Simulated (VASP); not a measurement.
# Settings for P: self-consistent run

P, sheet, 4 atoms in the cell. PBE; PAW potentials P (PBE set). VASP 6.6.1. The cell is changed on purpose: last atom moved by 0.05 Å along z.

Wanted: energy within 2 meV/atom; forces within 0.01 eV/Å.

What the run is for: forces; Accuracy asked: standard.

POSCAR:
```
P
1.0
    4.5436355900      0.0000000000      0.0000000000
    0.0000000000     -3.2954862482      0.0000000000
    0.0000000000      0.0000000000    -18.0954456430
P
4
Direct
    0.0000000000      0.0000000000      0.4421001900
    0.1776303400      0.0000000000      0.5578998100
    0.6776303400      0.5000000000      0.4421001900
    0.5000000000      0.5000000000      0.5551366800
```

The series start from Plane-wave cutoff (eV): 330; k-point mesh: 5 × 7 × 1; Precision mode (PREC): Accurate; Electronic threshold (eV): 1e-6; Bands in all (NBANDS): 22; Aspherical gradient terms in the spheres (LASPH): yes; Electronic algorithm: ALGO=Normal; Delay and inner steps: defaults; Use of symmetry (ISYM): defaults; Density mixing: defaults. Each series keeps the choices made before it, and each single choice may use up half of a tolerance.

## Plane-wave cutoff (eV)

| Plane-wave cutoff (eV) | Energy less reference (meV/atom) | Forces, largest deviation (eV/Å) | SCF iterations | Time (s) |
|---|---|---|---|---|
| 260 | 12.1 | 0.027 | 21 | 34 |
| 290 | 6.0 | 0.015 | 21 | 47 |
| 330 | 2.0 | 0.007 | 21 | 46 |
| 380 | 0.4 | 0.003 | 21 | 88 |
| 460 | 0.2 | 0.002 | 21 | 78 |
| 580 (reference) | 0.0 | 0.000 | 21 | 141 |

Chosen: 380, the loosest value from which every tighter one stays within half of the tolerance.

## k-point mesh

| k-point mesh | Energy less reference (meV/atom) | Forces, largest deviation (eV/Å) | SCF iterations | Time (s) |
|---|---|---|---|---|
| 2 × 2 × 1 | 277.8 | 0.786 | 21 | 42 |
| 2 × 3 × 1 | 63.3 | 0.330 | 21 | 34 |
| 3 × 4 × 1 | 33.0 | 0.102 | 21 | 52 |
| 4 × 6 × 1 | 4.7 | 0.037 | 21 | 90 |
| 5 × 7 × 1 | 1.9 | 0.024 | 21 | 88 |
| 6 × 8 × 1 | 0.8 | 0.010 | 21 | 151 |
| 8 × 11 × 1 | 0.1 | 0.002 | 21 | 221 |
| 10 × 13 × 1 (reference) | 0.0 | 0.000 | 21 | 308 |

Chosen: 8 × 11 × 1.

## Precision mode (PREC)

| Precision mode (PREC) | Energy less reference (meV/atom) | Forces, largest deviation (eV/Å) | SCF iterations | Time (s) |
|---|---|---|---|---|
| SingleN | -0.4 | 0.019 | 21 | 101 |
| Normal | 0.0 | 0.000 | 21 | 106 |
| Accurate (reference) | 0.0 | 0.000 | 21 | 221 |

Chosen: Normal.

## Electronic threshold (eV)

| Electronic threshold (eV) | Energy less reference (meV/atom) | Forces, largest deviation (eV/Å) | SCF iterations | Time (s) |
|---|---|---|---|---|
| 0.001 | 0.1 | 0.003 | 9 | 38 |
| 0.0001 | 0.1 | 0.000 | 11 | 48 |
| 1e-5 | 0.0 | 0.000 | 15 | 58 |
| 1e-6 | 0.0 | 0.000 | 21 | 106 |
| 1e-7 | 0.0 | 0.000 | 23 | 112 |
| 1e-8 (reference) | 0.0 | 0.000 | 24 | 112 |

Chosen: 0.001.

## Bands in all (NBANDS)

| Bands in all (NBANDS) | Energy less reference (meV/atom) | Forces, largest deviation (eV/Å) | SCF iterations | Time (s) |
|---|---|---|---|---|
| 11 | 0.0 | 0.003 | 9 | 22 |
| 12 | 0.0 | 0.003 | 9 | 22 |
| 14 | 0.0 | 0.003 | 9 | 25 |
| 16 | 0.0 | 0.002 | 9 | 25 |
| 22 | 0.0 | 0.002 | 9 | 38 |
| 34 (reference) | 0.0 | 0.000 | 9 | 48 |

Chosen: 11.

## Aspherical gradient terms in the spheres (LASPH)

| Aspherical gradient terms in the spheres (LASPH) | Energy less reference (meV/atom) | Forces, largest deviation (eV/Å) | SCF iterations | Time (s) |
|---|---|---|---|---|
| yes | 0.0 | 0.000 | 9 | 22 |
| no | 3.7 | 0.003 | 9 | 16 |

Chosen: yes; no other choice that stays within half of the tolerance saves 30 % of the time.

## Electronic algorithm

| Electronic algorithm | Energy less reference (meV/atom) | Forces, largest deviation (eV/Å) | SCF iterations | Time (s) |
|---|---|---|---|---|
| ALGO=Normal | 0.0 | 0.000 | 9 | 22 |
| ALGO=Fast | 0.1 | 0.018 | 9 | 17 |
| ALGO=VeryFast | 19.1 | 0.064 | 21 | 33 |
| ALGO=All ISEARCH=1 | 0.1 | 0.015 | 10 | 23 |
| ALGO=All ISEARCH=0 | 0.1 | 0.015 | 10 | 28 |
| ALGO=Damped TIME=0.4 | 0.5 | 0.008 | 28 | 50 |
| ALGO=Damped TIME=0.1 | 0.9 | 0.019 | 44 | 72 |

Chosen: ALGO=Normal.

All of these runs have EDIFF = 0.001, as chosen above.

## Delay and inner steps

| Delay and inner steps | Energy less reference (meV/atom) | Forces, largest deviation (eV/Å) | SCF iterations | Time (s) |
|---|---|---|---|---|
| defaults | 0.0 | 0.000 | 9 | 22 |
| NELMDL=-2 | 0.1 | 0.006 | 9 | 22 |
| NELMDL=-8 | 0.0 | 0.001 | 12 | 28 |
| NELMDL=-12 | 0.0 | 0.001 | 16 | 34 |
| NRMM=2 | 0.2 | 0.003 | 11 | 27 |
| NRMM=6 | 0.0 | 0.000 | 9 | 25 |
| WEIMIN=0.001 | 0.0 | 0.000 | 9 | 26 |

Chosen: defaults.

## Use of symmetry (ISYM)

| Use of symmetry (ISYM) | Energy less reference (meV/atom) | Forces, largest deviation (eV/Å) | SCF iterations | Time (s) |
|---|---|---|---|---|
| defaults | 0.0 | 0.000 | 9 | 22 |
| ISYM=1 | 0.0 | 0.000 | 9 | 23 |
| ISYM=0 | 0.0 | 0.000 | 9 | 36 |
| ISYM=-1 | 0.0 | 0.000 | 9 | 70 |

Chosen: defaults.

## Density mixing

| Density mixing | Energy less reference (meV/atom) | Forces, largest deviation (eV/Å) | SCF iterations | Time (s) |
|---|---|---|---|---|
| defaults | 0.0 | 0.000 | 9 | 22 |
| AMIN=0.01 | -0.2 | 0.001 | 9 | 28 |
| AMIX=0.2 AMIN=0.01 | -0.4 | 0.007 | 9 | 22 |
| BMIX=3.0 AMIN=0.01 | -1.3 | 0.016 | 9 | 20 |
| AMIX=0.1 BMIX=0.0001 | -0.1 | 0.004 | 11 | 24 |
| AMIX=0.4 AMIN=0.6 IMIX=2 | 0.2 | 0.018 | 11 | 25 |
| BMIX=0.0001 | 0.0 | 0.009 | 11 | 24 |
| AMIX=0.4 IMIX=1 | -0.3 | 0.008 | 12 | 27 |

Chosen: defaults.

All of these runs have EDIFF = 0.001, as chosen above.

## All choices together

| Input | Energy less reference (meV/atom) | Forces, largest deviation (eV/Å) | Time (s) |
|---|---|---|---|
| the program's defaults (naive) | 50.6 | 0.078 | 4.2 |
| chosen settings | 0.6 | 0.008 | 22 |
| reference settings throughout | 0.0 | 0.000 | 759 |

The tolerance is met.

## The input

INCAR:
```
SYSTEM = P
  ALGO = Normal
  DIPOL = 0.5 0.5 0.499
  EDIFF = 0.001
  EFERMI = MIDGAP
  ENCUT = 380
  GGA = PE
  GGA_COMPAT = .FALSE.
  IDIPOL = 3
  ISIF = 0
  ISMEAR = 0
  LASPH = .TRUE.
  LCHARG = .FALSE.
  LDIPOL = .TRUE.
  LREAL = .FALSE.
  LWAVE = .FALSE.
  NBANDS = 11
  NELM = 120
  PREC = Normal
  SIGMA = 0.03
```

KPOINTS:
```
Automatic mesh
0
Gamma
  8 11 1
  0 0 0
```

Commands:
```
cat potpaw_PBE.64/P/POTCAR > POTCAR
mpirun -np 1 vasp_std > vasp.out
```

The chosen input took VASP 6.6.1 22 s on 1 core (AMD EPYC 7R43 (Zen 3)), a shared host.

## An input that fails: too few bands

VASP's message: The number of bands is not sufficient to hold all electrons. I am sorry, but this calculation does not make sense. If you want to calculate only selected states, you need to set either EFERMI or EREF. EREF specifies around which energy states are supposed to be calculated. I found NBANDS = 9, NELECT = ….

Changes against the starting input:
```
- NELM = 120
- NBANDS = 22
+ NELM = 90
+ NBANDS = 9
```
